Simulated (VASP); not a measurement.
# Y3GaC (Pm-3m) in VASP: single point with PBEsol

Aim: the single point of Y3GaC with PBEsol.

All numbers are computed with VASP 6.6.1; they aren't measurements. Logs are shortened: lines on timing, memory, paths and dates and some standing lists are left out, and cuts for length are marked.

## (1) The cell of the first run

Symmetry: Pm-3m, No. 221, cubic system. Conventional cell: a = 4.854 Å, b = 4.854 Å, c = 4.854 Å, α = 90.00°, β = 90.00°, γ = 90.00°. Within 3.2 Å of Y (site symmetry 4/mmm) lie 2 C at 2.43 Å. Ga (site symmetry m-3m) has 12 Y at 3.43 Å and 8 C at 4.20 Å within 4.5 Å. C (site symmetry m-3m) has 6 Y at 2.43 Å within 3.2 Å.

## (2) Single point, PBEsol

Contents of INCAR:

```
PREC = Accurate
ENCUT = 520
EDIFF = 1E-7
ISMEAR = -1
SIGMA = 0.15
LREAL = F
LASPH = T
NELM = 60
ALGO = Normal
ISIF = 2
LWAVE = F
LCHARG = F
GGA = PS
NBANDS = 33
```

Contents of KPOINTS:

```
regular mesh
0
Gamma
  5 5 5
```

Contents of POSCAR:

```
Y3GaC
1.0
    4.8542862700      0.0000000000      0.0000000000
    0.0000000000      4.8542862700      0.0000000000
    0.0000000000      0.0000000000      4.8542862700
Y Ga C
3 1 1
Direct
    0.5000000000      0.0000000000      0.5000000000
    0.5000000000      0.5000000000      0.0000000000
    0.0000000000      0.5000000000      0.5000000000
    0.0000000000      0.0000000000      0.0000000000
    0.5000000000      0.5000000000      0.5000000000
```

Potentials or basis: VASP PAW PBE potentials, release 64 (Y_sv, Ga_d, C).

The run is started by

```sh
$ cat potpaw_PBE.64/Y_sv/POTCAR potpaw_PBE.64/Ga_d/POTCAR potpaw_PBE.64/C/POTCAR > POTCAR
$ mpirun -np 1 vasp_std > vasp.out
```

OUTCAR:

```text
PREC = Accurate
   ENCUT = 520
   EDIFF = 1E-7
   ISMEAR = -1
   LREAL = F
   LASPH = T
   NELM = 60
   ISIF = 2
   GGA = PS

 ion  position               nearest neighbor table
   1  0.500  0.000  0.500-   5 2.43   5 2.43   4 3.43   2 3.43   2 3.43   4 3.43   2 3.43   3 3.43
                             3 3.43   2 3.43   3 3.43   4 3.43   4 3.43   3 3.43
   2  0.500  0.500  0.000-   5 2.43   5 2.43   4 3.43   1 3.43   1 3.43   3 3.43   3 3.43   1 3.43
                             4 3.43   1 3.43   3 3.43   4 3.43   3 3.43   4 3.43
   3  0.000  0.500  0.500-   5 2.43   5 2.43   4 3.43   1 3.43   2 3.43   4 3.43   1 3.43   4 3.43
                             4 3.43   1 3.43   2 3.43   2 3.43   2 3.43   1 3.43
   4  0.000  0.000  0.000-   1 3.43   2 3.43   3 3.43   1 3.43   3 3.43   2 3.43   3 3.43   3 3.43
                             1 3.43   2 3.43   1 3.43   2 3.43
   5  0.500  0.500  0.500-   1 2.43   2 2.43   3 2.43   2 2.43   1 2.43   3 2.43

  LATTYP: Found a simple cubic cell.
 ALAT       =     4.8542862700

  Lattice vectors:

 A1 = (   4.8542862700,   0.0000000000,   0.0000000000)
 A2 = (   0.0000000000,   4.8542862700,   0.0000000000)
 A3 = (   0.0000000000,   0.0000000000,   4.8542862700)

Analysis of symmetry for initial positions (statically):
=====================================================================
 Subroutine PRICEL returns:
 Original cell was already a primitive cell.

 Routine SETGRP: Setting up the symmetry group for a
 simple cubic supercell.

 Subroutine GETGRP returns: Found 48 space group operations
 (whereof 48 operations were pure point group operations)
 out of a pool of 48 trial point group operations.

The static configuration has the point symmetry O_h .

Analysis of symmetry for dynamics (positions and initial velocities):
=====================================================================
 Subroutine PRICEL returns:
 Original cell was already a primitive cell.

 Routine SETGRP: Setting up the symmetry group for a
 simple cubic supercell.

 Subroutine GETGRP returns: Found 48 space group operations
 (whereof 48 operations were pure point group operations)
 out of a pool of 48 trial point group operations.

The dynamic configuration has the point symmetry O_h .

 Subroutine INISYM returns: Found 48 space group operations
 (whereof 48 operations are pure point group operations),
 and found     1 'primitive' translations

----------------------------------------------------------------------------------------

                                     Primitive cell

  volume of cell :     114.3869

  direct lattice vectors                    reciprocal lattice vectors
     4.854286270  0.000000000  0.000000000     0.206003508  0.000000000  0.000000000
     0.000000000  4.854286270  0.000000000     0.000000000  0.206003508  0.000000000
     0.000000000  0.000000000  4.854286270     0.000000000  0.000000000  0.206003508

  length of vectors
     4.854286270  4.854286270  4.854286270     0.206003508  0.206003508  0.206003508

  position of ions in fractional coordinates (direct lattice)
     0.500000000  0.000000000  0.500000000
     0.500000000  0.500000000  0.000000000
     0.000000000  0.500000000  0.500000000
     0.000000000  0.000000000  0.000000000
     0.500000000  0.500000000  0.500000000

  ion indices of the primitive-cell ions
   primitive index   ion index
                 1           1
                 2           2
                 3           3
                 4           4
                 5           5

----------------------------------------------------------------------------------------

 KPOINTS: regular mesh

Automatic generation of k-mesh.
 Grid dimensions read from file:
 generate k-points for:    5    5    5

 Generating k-lattice:

  Cartesian coordinates                     Fractional coordinates (reciprocal lattice)
     0.041200702  0.000000000  0.000000000     0.200000000  0.000000000  0.000000000
     0.000000000  0.041200702  0.000000000     0.000000000  0.200000000  0.000000000
     0.000000000  0.000000000  0.041200702     0.000000000  0.000000000  0.200000000

  Length of vectors
     0.041200702  0.041200702  0.041200702

  Shift w.r.t. Gamma in fractional coordinates (k-lattice)
     0.000000000  0.000000000  0.000000000

 Subroutine IBZKPT returns following result:
 ===========================================

 Found     10 irreducible k-points:

 Following reciprocal coordinates:
            Coordinates               Weight
  0.000000  0.000000  0.000000      1.000000
  0.200000  0.000000  0.000000      6.000000
  0.400000  0.000000  0.000000      6.000000
  0.200000  0.200000  0.000000     12.000000
  0.400000  0.200000  0.000000     24.000000
  0.400000  0.400000  0.000000     12.000000
  0.200000  0.200000  0.200000      8.000000
  0.400000  0.200000  0.200000     24.000000
  0.400000  0.400000  0.200000     24.000000
  0.400000  0.400000  0.400000      8.000000
   k-points           NKPTS =     10   k-points in BZ     NKDIM =     10   number of bands    NBANDS=     33
   number of dos      NEDOS =    301   number of ions     NIONS =      5
   total plane-waves  NPLWV =  46656
   dimension x,y,z NGX =    36 NGY =   36 NGZ =   36
   dimension x,y,z NGXF=    72 NGYF=   72 NGZF=   72
   ions per type =               3   1   1
   NGX,Y,Z   is equivalent  to a cutoff of  12.33, 12.33, 12.33 a.u.
   NGXF,Y,Z  is equivalent  to a cutoff of  24.66, 24.66, 24.66 a.u.
 SYSTEM =  unknown system
   PREC   = accura    normal or accurate (medium, high low for compatibility)
   ISTART =      0    job   : 0-new  1-cont  2-samecut
   ICHARG =      2    charge: 1-file 2-atom 10-const
   ISPIN  =      1    spin polarized calculation?
   LNONCOLLINEAR =      F non collinear calculations
   LSORBIT =      F    spin-orbit coupling
   LASPH  =      T    aspherical Exc in radial PAW
   ENCUT  =  520.0 eV  38.22 Ry    6.18 a.u.   9.03  9.03  9.03*2*pi/ulx,y,z
   NELM   =     60;   NELMIN=  2; NELMDL= -5     # of ELM steps
   EDIFF  = 0.1E-06   stopping-criterion for ELM
   LREAL  =      F    real-space projection
   EDIFFG = 0.1E-05   stopping-criterion for IOM
   NSW    =      0    number of steps for IOM
   IBRION =     -1    ionic relax: 0-MD 1-quasi-New 2-CG
   NFREE  =      0    steps in history (QN), initial steepest desc. (CG)
   ISIF   =      2    stress and relaxation
   ISYM   =      2    0-nonsym 1-usesym 2-fastsym
   POTIM  = 0.5000    time-step for ionic-motion
   TEBEG  =    0.0;   TEEND  =   0.0 temperature during run
   PSTRESS=    0.0 pullay stress
   NELECT =      50.0000    total number of electrons
   NUPDOWN=      -1.0000    fix difference up-down
   EMIN   =  10.00;   EMAX   =-10.00  energy-range for DOS
   EFERMI =   0.00;   METHOD = LEGACY
   ISMEAR =    -1;   SIGMA  =   0.15  broadening in eV -4-tet -1-fermi 0-gaus
   EFERMI_NEDOS =   21; number of points for ismear=-14 and -15
   IALGO  =     38    algorithm
   IMIX   =      4    mixing-type and parameters
     AMIX     =   0.40;   BMIX     =  1.00
     AMIX_MAG =   1.60;   BMIX_MAG =  1.00
  volume/ion in A,a.u.               =      22.88       154.38
  Fermi-wavevector in a.u.,A,eV,Ry     =   1.242432  2.347857 21.002475  1.543638
  Thomas-Fermi vector in A             =   2.376787
   LORBIT       =      0    0 simple, 1 ext, 2 COOP (PROOUT), +10 PAW based schemes
   GGA     = PS    functional components
   LHFCALC =     F    Hartree Fock is set to
   AEXX    =    0.0000 exact exchange contribution
   IVDW    =     0    specifies the selected vdW correction
   LEPSILON=     F    determine dielectric tensor
   LRPA    =     F    only Hartree local field effects (RPA)
 non-spin polarized calculation
  energy-cutoff  :      520.00
  volume of cell :      114.39
 maximum number of plane-waves:      3100
   NGX = 19   NGY = 19   NGZ = 19

 number of electron      50.0000016 magnetization

 Free energy of the ion-electron system (eV)
  ---------------------------------------------------
  ext. energy  EPLUGINS =         0.00000000
  ---------------------------------------------------
  free energy    TOTEN  =       -36.07615462 eV

  energy without entropy =      -35.92268170  energy(sigma->0) =      -35.99941816

 E-fermi :   3.4643     XC(G=0): -10.2532

 val. band max:        3.3617094071   @ k =   0.0000   0.0000   0.0000
 cond. band min:       3.4850003240   @ k =   0.2000   0.0000   0.0000
 fundamental gap:      0.1232909169
 Fermi energy:         3.4642927729

 k-point     1 :       0.0000    0.0000    0.0000
  band No.  band energies     occupation
      1     -38.5880      2.00000
      2     -38.4691      2.00000
      3     -38.4691      2.00000
      4     -18.9066      2.00000
      5     -18.9066      2.00000
      6     -18.9066      2.00000
[... 25 lines left out ...]
     32       6.9332      0.00000
     33       6.9332      0.00000

 k-point     2 :       0.2000    0.0000    0.0000
  band No.  band energies     occupation
      1     -38.5781      2.00000
      2     -38.4791      2.00000
      3     -38.4690      2.00000
      4     -18.8748      2.00000
      5     -18.8748      2.00000
      6     -18.8621      2.00000
[... 25 lines left out ...]
     32       7.2045      0.00000
     33       7.4795      0.00000

 k-point     3 :       0.4000    0.0000    0.0000
  band No.  band energies     occupation
      1     -38.5549      2.00000
      2     -38.5022      2.00000
      3     -38.4688      2.00000
      4     -18.8074      2.00000
      5     -18.8074      2.00000
      6     -18.7420      2.00000
[... 25 lines left out ...]
     32       6.6613      0.00000
     33       7.2862      0.00000

 k-point     4 :       0.2000    0.2000    0.0000
  band No.  band energies     occupation
      1     -38.5688      2.00000
      2     -38.4827      2.00000
      3     -38.4744      2.00000
      4     -18.9045      2.00000
      5     -18.8421      2.00000
      6     -18.7783      2.00000
[... 169 lines left out ...]
     32       6.9570      0.00000
     33       7.1784      0.00000

 k-point     9 :       0.4000    0.4000    0.2000
  band No.  band energies     occupation
      1     -38.5244      2.00000
      2     -38.5045      2.00000
      3     -38.4960      2.00000
      4     -19.0191      2.00000
      5     -18.8565      2.00000
      6     -18.7697      2.00000
[... 25 lines left out ...]
     32       7.2324      0.00000
     33       7.2722      0.00000

 k-point    10 :       0.4000    0.4000    0.4000
  band No.  band energies     occupation
      1     -38.5156      2.00000
      2     -38.5043      2.00000
      3     -38.5043      2.00000
      4     -19.1471      2.00000
      5     -18.8590      2.00000
      6     -18.8534      2.00000
[... 25 lines left out ...]
     32       7.1812      0.00000
     33       7.5664      0.00000

------------------------ aborting loop because EDIFF is reached ----------------------------------------

  FORCE on cell =-STRESS in cart. coord.  units (eV):
  Direction    XX          YY          ZZ          XY          YZ          ZX
  --------------------------------------------------------------------------------------
  -------------------------------------------------------------------------------------
  Total       -1.7221772     -1.7221772     -1.7221772     -0.0000000      0.0000000     -0.0000000
  in kB      -24.1219414    -24.1219414    -24.1219414     -0.0000000      0.0000000     -0.0000000
  external PRESSURE =     -24.1219414 kB  Pullay stress =       0.0000000 kB

 VOLUME and BASIS-vectors are now :
 -----------------------------------------------------------------------------
  energy-cutoff  :      520.00
  volume of cell :      114.39
      direct lattice vectors                 reciprocal lattice vectors
     4.854286270  0.000000000  0.000000000     0.206003508  0.000000000  0.000000000
     0.000000000  4.854286270  0.000000000     0.000000000  0.206003508  0.000000000
     0.000000000  0.000000000  4.854286270     0.000000000  0.000000000  0.206003508

 POSITION                                       TOTAL-FORCE (eV/Angst)
 -----------------------------------------------------------------------------------
      2.42714      0.00000      2.42714         0.000000      0.000000      0.000000
      2.42714      2.42714      0.00000         0.000000      0.000000      0.000000
      0.00000      2.42714      2.42714         0.000000      0.000000      0.000000
      0.00000      0.00000      0.00000         0.000000      0.000000      0.000000
      2.42714      2.42714      2.42714         0.000000      0.000000      0.000000
 -----------------------------------------------------------------------------------
    total drift:                                0.000000      0.000000      0.000000

  FREE ENERGIE OF THE ION-ELECTRON SYSTEM (eV)
  ---------------------------------------------------
  free  energy   TOTEN  =       -36.0761546211 eV

  energy  without entropy=      -35.9226816988  energy(sigma->0) =      -35.99941816
```

Run time: 1.7 min. Hardware: 1 thread of Intel Xeon 8259CL, shared host; peak memory 0.23 GiB.

What came out:

- Free energy: -36.0762 eV
- Pressure: -2.4 GPa
- Band gap on the k mesh: zero (bands 25 and 26 overlap by 0.04 eV)

Caveat: the PAW data sets were made with another functional, which shifts forces and pressure a little.
